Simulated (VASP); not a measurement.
# ZrSeS (P3m1) in VASP: a series of runs, part 2 of 3

VASP 6.6.1. Earlier steps stand in the parts before.

### 3 Single point, r2SCAN+D4

This run uses another cell than the first one, of 27.34 Å³/atom.

File POSCAR:

```
ZrSeS
1.0
    3.8474705037      0.0000000000      0.0000000000
   -1.9237352518      3.3320071464      0.0000000000
    0.0000000000      0.0000000000      6.3968363651
Zr Se S
1 1 1
Direct
    0.6666666667      0.3333333333      0.0125100000
    0.3333333333      0.6666666667      0.7533780000
    0.0000000000      0.0000000000      0.2341120000
```

File INCAR.step1:

```
PREC = Accurate
ENCUT = 550
ISMEAR = 0
SIGMA = 0.01
LREAL = False
LASPH = True
NELM = 120
NBANDS = 19
GGA = PE
ALGO = Normal
EDIFF = 1E-5
LWAVE = True
LCHARG = False
GGA_COMPAT = False
```

File INCAR.step2:

```
PREC = Accurate
ENCUT = 550
EDIFF = 1E-6
ISMEAR = 0
SIGMA = 0.01
LREAL = False
LASPH = True
NELM = 120
ALGO = Normal
ISIF = 2
LWAVE = False
LCHARG = True
METAGGA = R2SCAN
LMIXTAU = True
IVDW = 13
VDW_S6 = 1.0
VDW_S8 = 0.6018749
VDW_A1 = 0.51559235
VDW_A2 = 5.77342911
LELF = True
LVHAR = True
NBANDS = 19
ISTART = 1
GGA_COMPAT = False
```

File KPOINTS:

```
regular mesh
0
Gamma
  6 6 4
```

Potentials or basis: VASP PAW PBE potentials, release 64 (Zr_sv, Se, S).

Command:

```console
cat potpaw_PBE.64/Zr_sv/POTCAR potpaw_PBE.64/Se/POTCAR potpaw_PBE.64/S/POTCAR > POTCAR
cp INCAR.step1 INCAR
mpirun -np 1 vasp_std > vasp.out
cp INCAR.step2 INCAR
mpirun -np 1 vasp_std > vasp.out
```

OUTCAR:

```text
PREC = Accurate
   ENCUT = 550
   EDIFF = 1E-6
   ISMEAR = 0
   LREAL = False
   LASPH = True
   NELM = 120
   ISIF = 2
   METAGGA = R2SCAN
   IVDW = 13
   ISTART = 1

 ion  position               nearest neighbor table
   1  0.667  0.333  0.013-   3 2.64   3 2.64   3 2.64   2 2.77   2 2.77   2 2.77
   2  0.333  0.667  0.753-   1 2.77   1 2.77   1 2.77
   3  0.000  0.000  0.234-   1 2.64   1 2.64   1 2.64

  LATTYP: Found a hexagonal cell.
 ALAT       =     3.8474705037
 C/A-ratio  =     1.6626082926

  Lattice vectors:

 A1 = (   3.8474705037,   0.0000000000,   0.0000000000)
 A2 = (  -1.9237352518,   3.3320071464,   0.0000000000)
 A3 = (   0.0000000000,   0.0000000000,   6.3968363651)

Analysis of symmetry for initial positions (statically):
=====================================================================
 Subroutine PRICEL returns:
 Original cell was already a primitive cell.

 Routine SETGRP: Setting up the symmetry group for a
 hexagonal supercell.

 Subroutine GETGRP returns: Found  6 space group operations
 (whereof  6 operations were pure point group operations)
 out of a pool of 24 trial point group operations.

The static configuration has the point symmetry C_3v.

Analysis of symmetry for dynamics (positions and initial velocities):
=====================================================================
 Subroutine PRICEL returns:
 Original cell was already a primitive cell.

 Routine SETGRP: Setting up the symmetry group for a
 hexagonal supercell.

 Subroutine GETGRP returns: Found  6 space group operations
 (whereof  6 operations were pure point group operations)
 out of a pool of 24 trial point group operations.

The dynamic configuration has the point symmetry C_3v.

 Subroutine INISYM returns: Found  6 space group operations
 (whereof  6 operations are pure point group operations),
 and found     1 'primitive' translations

----------------------------------------------------------------------------------------

                                     Primitive cell

  volume of cell :      82.0062

  direct lattice vectors                    reciprocal lattice vectors
     3.847470504  0.000000000  0.000000000     0.259911024  0.150059702  0.000000000
    -1.923735252  3.332007146  0.000000000     0.000000000  0.300119404  0.000000000
     0.000000000  0.000000000  6.396836365     0.000000000  0.000000000  0.156327275

  length of vectors
     3.847470504  3.847470460  6.396836365     0.300119401  0.300119404  0.156327275

  position of ions in fractional coordinates (direct lattice)
     0.666666667  0.333333333  0.012510000
     0.333333333  0.666666667  0.753378000
     0.000000000  0.000000000  0.234112000

  ion indices of the primitive-cell ions
   primitive index   ion index
                 1           1
                 2           2
                 3           3

----------------------------------------------------------------------------------------

 KPOINTS: regular mesh

Automatic generation of k-mesh.
 Grid dimensions read from file:
 generate k-points for:    6    6    4

 Generating k-lattice:

  Cartesian coordinates                     Fractional coordinates (reciprocal lattice)
     0.043318504  0.025009950  0.000000000     0.166666667  0.000000000  0.000000000
     0.000000000  0.050019901  0.000000000     0.000000000  0.166666667  0.000000000
     0.000000000  0.000000000  0.039081819     0.000000000  0.000000000  0.250000000

  Length of vectors
     0.050019900  0.050019901  0.039081819

  Shift w.r.t. Gamma in fractional coordinates (k-lattice)
     0.000000000  0.000000000  0.000000000

 Subroutine IBZKPT returns following result:
 ===========================================

 Found     24 irreducible k-points:

 Following reciprocal coordinates:
            Coordinates               Weight
  0.000000  0.000000  0.000000      1.000000
  0.166667 -0.000000  0.000000      6.000000
  0.333333 -0.000000  0.000000      6.000000
  0.500000 -0.000000  0.000000      3.000000
  0.166667  0.166667  0.000000      6.000000
  0.333333  0.166667  0.000000     12.000000
[... 16 lines left out ...]
  0.333333  0.166667  0.500000     12.000000
  0.333333  0.333333  0.500000      2.000000
   k-points           NKPTS =     24   k-points in BZ     NKDIM =     24   number of bands    NBANDS=     19
   number of dos      NEDOS =    301   number of ions     NIONS =      3
   total plane-waves  NPLWV =  45000
   dimension x,y,z NGX =    30 NGY =   30 NGZ =   50
   dimension x,y,z NGXF=    60 NGYF=   60 NGZF=  100
   ions per type =               1   1   1
   NGX,Y,Z   is equivalent  to a cutoff of  12.96, 12.96, 12.99 a.u.
   NGXF,Y,Z  is equivalent  to a cutoff of  25.93, 25.93, 25.99 a.u.
 SYSTEM =  unknown system
   PREC   = accura    normal or accurate (medium, high low for compatibility)
   ISTART =      1    job   : 0-new  1-cont  2-samecut
   ICHARG =      0    charge: 1-file 2-atom 10-const
   ISPIN  =      1    spin polarized calculation?
   LNONCOLLINEAR =      F non collinear calculations
   LSORBIT =      F    spin-orbit coupling
   LASPH  =      T    aspherical Exc in radial PAW
   ENCUT  =  550.0 eV  40.42 Ry    6.36 a.u.   7.36  7.36 12.23*2*pi/ulx,y,z
   NELM   =    120;   NELMIN=  2; NELMDL=  0     # of ELM steps
   EDIFF  = 0.1E-05   stopping-criterion for ELM
   LREAL  =      F    real-space projection
   EDIFFG = 0.1E-04   stopping-criterion for IOM
   NSW    =      0    number of steps for IOM
   IBRION =     -1    ionic relax: 0-MD 1-quasi-New 2-CG
   NFREE  =      0    steps in history (QN), initial steepest desc. (CG)
   ISIF   =      2    stress and relaxation
   ISYM   =      2    0-nonsym 1-usesym 2-fastsym
   POTIM  = 0.5000    time-step for ionic-motion
   TEBEG  =    0.0;   TEEND  =   0.0 temperature during run
   PSTRESS=    0.0 pullay stress
   NELECT =      24.0000    total number of electrons
   NUPDOWN=      -1.0000    fix difference up-down
   EMIN   =  10.00;   EMAX   =-10.00  energy-range for DOS
   EFERMI =   0.00;   METHOD = LEGACY
   ISMEAR =     0;   SIGMA  =   0.01  broadening in eV -4-tet -1-fermi 0-gaus
   EFERMI_NEDOS =   21; number of points for ismear=-14 and -15
   IALGO  =     38    algorithm
   IMIX   =      4    mixing-type and parameters
     AMIX     =   0.40;   BMIX     =  1.00
     AMIX_MAG =   1.60;   BMIX_MAG =  1.00
  volume/ion in A,a.u.               =      27.34       184.47
  Fermi-wavevector in a.u.,A,eV,Ry     =   1.086917  2.053976 16.073770  1.181389
  Thomas-Fermi vector in A             =   2.223065
   LORBIT       =      0    0 simple, 1 ext, 2 COOP (PROOUT), +10 PAW based schemes
   METAGGA = R2SCAN    functional components
   LHFCALC =     F    Hartree Fock is set to
   AEXX    =    0.0000 exact exchange contribution
   IVDW    =    13    specifies the selected vdW correction
   LEPSILON=     F    determine dielectric tensor
   LRPA    =     F    only Hartree local field effects (RPA)
 non-spin polarized calculation
 Gauss-broadening in eV      SIGMA  =   0.01
  energy-cutoff  :      550.00
  volume of cell :       82.01
 maximum number of plane-waves:      2424
 NGX is ok and might be reduce to    30
   NGX = 15   NGY = 15   NGZ = 25

 number of electron      24.0000000 magnetization

 Free energy of the ion-electron system (eV)
  ---------------------------------------------------
  ext. energy  EPLUGINS =         0.00000000
  ---------------------------------------------------
  free energy    TOTEN  =       -50.01416405 eV

  energy without entropy =      -50.01416405  energy(sigma->0) =      -50.01416405

 E-fermi :   3.1013     XC(G=0):  -9.4112

 val. band max:        3.0352023572   @ k =   0.0000   0.0000   0.0000
 cond. band min:       4.1105141875   @ k =   0.5000  -0.0000   0.5000
 fundamental gap:      1.0753118303
 Fermi energy:         3.1013426941

 k-point     1 :       0.0000    0.0000    0.0000
  band No.  band energies     occupation
      1     -48.1765      2.00000
      2     -25.4581      2.00000
      3     -25.3610      2.00000
      4     -25.3610      2.00000
      5      -9.9859      2.00000
      6      -8.8873      2.00000
[... 11 lines left out ...]
     18       8.3915      0.00000
     19       9.1434      0.00000
[... 489 lines left out ...]
      3     -25.4628      2.00000
      4     -25.4197      2.00000
      5      -9.0618      2.00000
      6      -8.8093      2.00000
[... 11 lines left out ...]
     18      11.1404      0.00000
     19      11.3630      0.00000

------------------------ aborting loop because EDIFF is reached ----------------------------------------

  DFT-D4 for vdW energy calculation

  Edisp (eV):   -0.27803

  FORCE on cell =-STRESS in cart. coord.  units (eV):
  Direction    XX          YY          ZZ          XY          YZ          ZX
  --------------------------------------------------------------------------------------
  -------------------------------------------------------------------------------------
  Total      -3.29142    -3.29142    -2.87969    -0.00000     0.00000     0.00000
  in kB     -64.30534   -64.30533   -56.26126    -0.00000     0.00000     0.00000
  external pressure =      -61.62 kB  Pullay stress =        0.00 kB

 VOLUME and BASIS-vectors are now :
 -----------------------------------------------------------------------------
  energy-cutoff  :      550.00
  volume of cell :       82.01
      direct lattice vectors                 reciprocal lattice vectors
     3.847470504  0.000000000  0.000000000     0.259911024  0.150059702  0.000000000
    -1.923735252  3.332007146  0.000000000     0.000000000  0.300119404  0.000000000
     0.000000000  0.000000000  6.396836365     0.000000000  0.000000000  0.156327275

 POSITION                                       TOTAL-FORCE (eV/Angst)
 -----------------------------------------------------------------------------------
      1.92374      1.11067      0.08002         0.000000      0.000000     -0.019072
     -0.00000      2.22134      4.81924        -0.000000     -0.000000      0.821285
      0.00000      0.00000      1.49758        -0.000000      0.000000     -0.802212
 -----------------------------------------------------------------------------------
    total drift:                               -0.000000      0.000000     -0.000276

  FREE ENERGIE OF THE ION-ELECTRON SYSTEM (eV)
  ---------------------------------------------------
  free  energy   TOTEN  =       -50.2921935701 eV

  energy  without entropy=      -50.2921935701  energy(sigma->0) =      -50.29219357
```

Wall time 6.5 min (1 thread of AMD EPYC 7R13, shared host); peak memory 0.21 GiB.

Results:

| Item | Value |
| --- | --- |
| Free energy | -50.2922 eV |
| Pressure | -6.2 GPa |
| Largest force | 0.821 eV/Å |
| Band gap on the k mesh | 1.08 eV (least direct gap 1.58 eV) |
| Dispersion energy per atom | -0.093 eV |

Forces in eV/Å, atoms in the order of the input:
```
Zr   0.000  0.000 -0.019
Se   0.000  0.000  0.821
S    0.000  0.000 -0.802
```

Stress tensor (GPa, compression positive):
```
-6.43  0.00  0.00
 0.00 -6.43  0.00
 0.00  0.00 -5.63
```

Caveat: the cell stands under tension; the PAW data sets were made with another functional, which shifts forces and pressure a little.

(Part 2 of 3 ends here.)
